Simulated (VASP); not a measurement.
# GdCd (Pm-3m) in VASP: notebook, part 3 of 3

VASP 6.6.1. The steps go on from the part before.

**6. Single point, PBEsol, collinear spin, ferromagnetic start**

This run uses another cell than the first one, of 27.10 Å³/atom.

INCAR reads:

```
PREC     = Accurate       # precision mode
ENCUT    = 520            # plane-wave cutoff, eV
EDIFF    = 1E-6           # SCF threshold, eV
ISMEAR   = -1             # smearing method
SIGMA    = 0.1            # smearing width, eV
LREAL    = F              # projectors in reciprocal space
LASPH    = T              # aspherical terms in the spheres
NELM     = 150            # most SCF steps
ALGO     = Normal         # electronic algorithm
ISIF     = 2              # what is computed and relaxed
LWAVE    = F              # write WAVECAR
LCHARG   = F              # write CHGCAR
ISPIN    = 2              # spin polarisation
MAGMOM   = 7 0            # initial moments
LORBIT   = 11             # projections on sites
LMAXMIX  = 6              # l up to which the mixer works
GGA      = PS             # functional
NBANDS   = 26             # bands
```

KPOINTS reads:

```
Automatic mesh
0
Gamma
  8 8 8
```

POSCAR reads:

```
GdCd
1.0
    3.7844856528      0.0000000000      0.0000000000
    0.0000000000      3.7844856528      0.0000000000
    0.0000000000      0.0000000000      3.7844856528
Gd Cd
1 1
Direct
    0.5000000000      0.5000000000      0.5000000000
    0.0000000000      0.0000000000      0.0000000000
```

Potentials or basis: VASP PAW PBE potentials, release 64 (Gd, Cd).

Started as:

```sh
> cat potpaw_PBE.64/Gd/POTCAR potpaw_PBE.64/Cd/POTCAR > POTCAR
> mpirun -np 1 vasp_std > vasp.out
```

OUTCAR:

```text
PREC = Accurate
   ENCUT = 520
   EDIFF = 1E-6
   ISMEAR = -1
   LREAL = F
   LASPH = T
   NELM = 150
   ISIF = 2
   ISPIN = 2
   LORBIT = 11
   GGA = PS

 ion  position               nearest neighbor table
   1  0.500  0.500  0.500-   2 3.28   2 3.28   2 3.28   2 3.28   2 3.28   2 3.28   2 3.28   2 3.28

   2  0.000  0.000  0.000-   1 3.28   1 3.28   1 3.28   1 3.28   1 3.28   1 3.28   1 3.28   1 3.28

  LATTYP: Found a simple cubic cell.
 ALAT       =     3.7844856528

  Lattice vectors:

 A1 = (   3.7844856528,   0.0000000000,   0.0000000000)
 A2 = (   0.0000000000,   3.7844856528,   0.0000000000)
 A3 = (   0.0000000000,   0.0000000000,   3.7844856528)

Analysis of symmetry for initial positions (statically):
=====================================================================
 Subroutine PRICEL returns:
 Original cell was already a primitive cell.

 Routine SETGRP: Setting up the symmetry group for a
 simple cubic supercell.

 Subroutine GETGRP returns: Found 48 space group operations
 (whereof 48 operations were pure point group operations)
 out of a pool of 48 trial point group operations.

The static configuration has the point symmetry O_h .

Analysis of symmetry for dynamics (positions and initial velocities):
=====================================================================
 Subroutine PRICEL returns:
 Original cell was already a primitive cell.

 Routine SETGRP: Setting up the symmetry group for a
 simple cubic supercell.

 Subroutine GETGRP returns: Found 48 space group operations
 (whereof 48 operations were pure point group operations)
 out of a pool of 48 trial point group operations.

The dynamic configuration has the point symmetry O_h .

Analysis of structural, dynamic, and magnetic symmetry:
=====================================================================
 Subroutine PRICEL returns:
 Original cell was already a primitive cell.

 Routine SETGRP: Setting up the symmetry group for a
 simple cubic supercell.

 Subroutine GETGRP returns: Found 48 space group operations
 (whereof 48 operations were pure point group operations)
 out of a pool of 48 trial point group operations.

The overall configuration has the point symmetry O_h .

 Subroutine INISYM returns: Found 48 space group operations
 (whereof 48 operations are pure point group operations),
 and found     1 'primitive' translations

----------------------------------------------------------------------------------------

                                     Primitive cell

  volume of cell :      54.2027

  direct lattice vectors                    reciprocal lattice vectors
     3.784485653  0.000000000  0.000000000     0.264236700  0.000000000  0.000000000
     0.000000000  3.784485653  0.000000000     0.000000000  0.264236700  0.000000000
     0.000000000  0.000000000  3.784485653     0.000000000  0.000000000  0.264236700

  length of vectors
     3.784485653  3.784485653  3.784485653     0.264236700  0.264236700  0.264236700

  position of ions in fractional coordinates (direct lattice)
     0.500000000  0.500000000  0.500000000
     0.000000000  0.000000000  0.000000000

  ion indices of the primitive-cell ions
   primitive index   ion index
                 1           1
                 2           2
[... 65 lines left out ...]
   ICHARG =      2    charge: 1-file 2-atom 10-const
   ISPIN  =      2    spin polarized calculation?
   LNONCOLLINEAR =      F non collinear calculations
   LSORBIT =      F    spin-orbit coupling
   LASPH  =      T    aspherical Exc in radial PAW
   ENCUT  =  520.0 eV  38.22 Ry    6.18 a.u.   7.04  7.04  7.04*2*pi/ulx,y,z
   NELM   =    150;   NELMIN=  2; NELMDL= -5     # of ELM steps
   EDIFF  = 0.1E-05   stopping-criterion for ELM
   LREAL  =      F    real-space projection
   EDIFFG = 0.1E-04   stopping-criterion for IOM
   NSW    =      0    number of steps for IOM
   IBRION =     -1    ionic relax: 0-MD 1-quasi-New 2-CG
   NFREE  =      0    steps in history (QN), initial steepest desc. (CG)
   ISIF   =      2    stress and relaxation
   ISYM   =      2    0-nonsym 1-usesym 2-fastsym
   POTIM  = 0.5000    time-step for ionic-motion
   TEBEG  =    0.0;   TEEND  =   0.0 temperature during run
   PSTRESS=    0.0 pullay stress
   NELECT =      30.0000    total number of electrons
   NUPDOWN=      -1.0000    fix difference up-down
   EMIN   =  10.00;   EMAX   =-10.00  energy-range for DOS
   EFERMI =   0.00;   METHOD = LEGACY
   ISMEAR =    -1;   SIGMA  =   0.10  broadening in eV -4-tet -1-fermi 0-gaus
   EFERMI_NEDOS =   21; number of points for ismear=-14 and -15
   IALGO  =     38    algorithm
   IMIX   =      4    mixing-type and parameters
     AMIX     =   0.40;   BMIX     =  1.00
     AMIX_MAG =   1.60;   BMIX_MAG =  1.00
  volume/ion in A,a.u.               =      27.10       182.89
  Fermi-wavevector in a.u.,A,eV,Ry     =   1.344131  2.540040 24.581498  1.806689
  Thomas-Fermi vector in A             =   2.472150
   LORBIT       =     11    0 simple, 1 ext, 2 COOP (PROOUT), +10 PAW based schemes
   GGA     = PS    functional components
   LHFCALC =     F    Hartree Fock is set to
   AEXX    =    0.0000 exact exchange contribution
   IVDW    =     0    specifies the selected vdW correction
   LEPSILON=     F    determine dielectric tensor
   LRPA    =     F    only Hartree local field effects (RPA)
 spin polarized calculation
  energy-cutoff  :      520.00
  volume of cell :       54.20
 maximum number of plane-waves:      1492
   NGX = 15   NGY = 15   NGZ = 15

 number of electron      29.9999977 magnetization       7.4070202

 Free energy of the ion-electron system (eV)
  ---------------------------------------------------
  ext. energy  EPLUGINS =         0.00000000
  ---------------------------------------------------
  free energy    TOTEN  =       -13.96734263 eV

  energy without entropy =      -13.87732135  energy(sigma->0) =      -13.92233199

 E-fermi :   2.7281     XC(G=0): -10.5857

 val. band max:        2.7202880309   @ k =   0.5000   0.5000   0.3750
 cond. band min:       2.7294728909   @ k =   0.5000   0.3750   0.0000
 fundamental gap:      0.0091848600
 Fermi energy:         2.7280950178

 spin component 1

 k-point     1 :       0.0000    0.0000    0.0000
  band No.  band energies     occupation
      1     -42.5364      1.00000
      2     -19.8402      1.00000
      3     -19.8402      1.00000
      4     -19.8402      1.00000
      5      -5.8992      1.00000
      6      -5.8992      1.00000
[... 685 lines left out ...]
     25       9.0751      0.00000
     26      11.1792      0.00000

 [... further k-points ...]

 spin component 2

 k-point     1 :       0.0000    0.0000    0.0000
  band No.  band energies     occupation
      1     -39.3783      1.00000
      2     -17.5221      1.00000
      3     -17.5221      1.00000
      4     -17.5221      1.00000
      5      -5.8748      1.00000
      6      -5.8748      1.00000
[... 685 lines left out ...]
     25      10.1349      0.00000
     26      11.8990      0.00000

 [... further k-points ...]

------------------------ aborting loop because EDIFF is reached ----------------------------------------

  FORCE on cell =-STRESS in cart. coord.  units (eV):
  Direction    XX          YY          ZZ          XY          YZ          ZX
  --------------------------------------------------------------------------------------
  -------------------------------------------------------------------------------------
  Total       -0.8933572     -0.8933572     -0.8933572     -0.0000000      0.0000000      0.0000000
  in kB      -26.4067600    -26.4067600    -26.4067600     -0.0000000      0.0000000      0.0000000
  external PRESSURE =     -26.4067600 kB  Pullay stress =       0.0000000 kB

 VOLUME and BASIS-vectors are now :
 -----------------------------------------------------------------------------
  energy-cutoff  :      520.00
  volume of cell :       54.20
      direct lattice vectors                 reciprocal lattice vectors
     3.784485653  0.000000000  0.000000000     0.264236700  0.000000000  0.000000000
     0.000000000  3.784485653  0.000000000     0.000000000  0.264236700  0.000000000
     0.000000000  0.000000000  3.784485653     0.000000000  0.000000000  0.264236700

 POSITION                                       TOTAL-FORCE (eV/Angst)
 -----------------------------------------------------------------------------------
      1.89224      1.89224      1.89224         0.000000      0.000000      0.000000
      0.00000      0.00000      0.00000         0.000000      0.000000      0.000000
 -----------------------------------------------------------------------------------
    total drift:                                0.000000      0.000000      0.000000

  FREE ENERGIE OF THE ION-ELECTRON SYSTEM (eV)
  ---------------------------------------------------
  free  energy   TOTEN  =       -13.9673426317 eV

  energy  without entropy=      -13.8773213503  energy(sigma->0) =      -13.92233199

 total charge

# of ion       s       p       d       f       tot
--------------------------------------------------
    1        2.043   5.574   0.506   7.037  15.160
    2        0.599   0.337   9.435   0.000  10.371
--------------------------------------------------
tot          2.643   5.910   9.941   7.037  25.532

 magnetization (x)

# of ion       s       p       d       f       tot
--------------------------------------------------
    1        0.001  -0.060   0.176   6.759   6.877
    2       -0.020   0.020   0.009   0.000   0.009
--------------------------------------------------
tot         -0.019  -0.039   0.185   6.759   6.886
```

Run time: 1.9 min. Hardware: 1 thread of Intel Xeon Platinum 8488C (Sapphire Rapids), shared host; peak memory 0.24 GiB.

What came out:

* Free energy: -13.9673 eV
* Pressure: -2.6 GPa
* Net moment: 7.41 μB per cell
* Site moments: Gd +6.88; Cd +0.01 μB
* Valence electrons inside the program's atomic spheres: Gd 15.16; Cd 10.37

Levels at points of the mesh, in eV from the Fermi level:
Spin up:
```tsv
k point	band 16	band 17	band 18	band 19	band 20	band 21	band 22	band 23
(0.00, 0.00, 0.00)	-4.64	-4.62	-0.23	-0.23	3.73	3.73	3.73	4.53
(0.50, 0.00, 0.00)	-4.60	-3.72	-3.49	-0.06	1.07	1.07	3.70	4.83
(0.50, 0.50, 0.00)	-4.60	-3.66	-0.19	-0.19	-0.14	2.48	2.48	4.87
(0.50, 0.50, 0.50)	-4.60	-1.85	-1.85	-1.85	0.00	4.83	4.83	4.83
```
Spin down:
| k point | band 8 | band 9 | band 10 | band 11 | band 12 | band 13 | band 14 | band 15 |
| --- | --- | --- | --- | --- | --- | --- | --- | --- |
| (0.00, 0.00, 0.00) | -8.36 | -8.36 | -6.42 | 0.52 | 0.52 | 0.52 | 0.52 | 0.52 |
| (0.50, 0.00, 0.00) | -8.34 | -8.33 | -3.51 | -2.93 | 0.47 | 0.52 | 0.56 | 0.56 |
| (0.50, 0.50, 0.00) | -8.48 | -8.15 | -3.40 | -0.07 | -0.07 | 0.50 | 0.53 | 0.53 |
| (0.50, 0.50, 0.50) | -8.15 | -8.15 | -1.40 | -1.40 | -1.40 | -0.71 | 0.55 | 0.55 |

Caveat: the PAW data sets were made with another functional, which shifts forces and pressure a little; spin-orbit coupling is left out, which moves the levels of the heavy elements; semilocal functionals describe open f shells poorly, which spoils levels, moments and volumes.

**7. Summary**

| cell | gap on the mesh (eV) | pressure (GPa) | moment (μB) |
| --- | --- | --- | --- |
| a = 3.683 Å, 2 atoms | none | 1.7 | 7.46 |
| a = 3.709 Å, 2 atoms | none | 0.3 | 7.45 |
| a = 3.734 Å, 2 atoms | none | -0.7 | 7.44 |
| a = 3.760 Å, 2 atoms | none | -1.7 | 7.42 |
| a = 3.784 Å, 2 atoms | none | -2.6 | 7.41 |

Alike in all rows: task single point; level PBEsol; potentials or basis VASP PAW PBE potentials, release 64 (Gd, Cd); spin collinear, ferromagnetic start; k mesh 8 × 8 × 8; cutoff (eV) 520; smearing fermi-dirac 0.1 eV.

Caveats: the PAW data sets were made with another functional, which shifts forces and pressure a little; spin-orbit coupling is left out, which moves the levels of the heavy elements; semilocal functionals describe open f shells poorly, which spoils levels, moments and volumes.

Absolute energies hang on the potentials; compare differences alone.
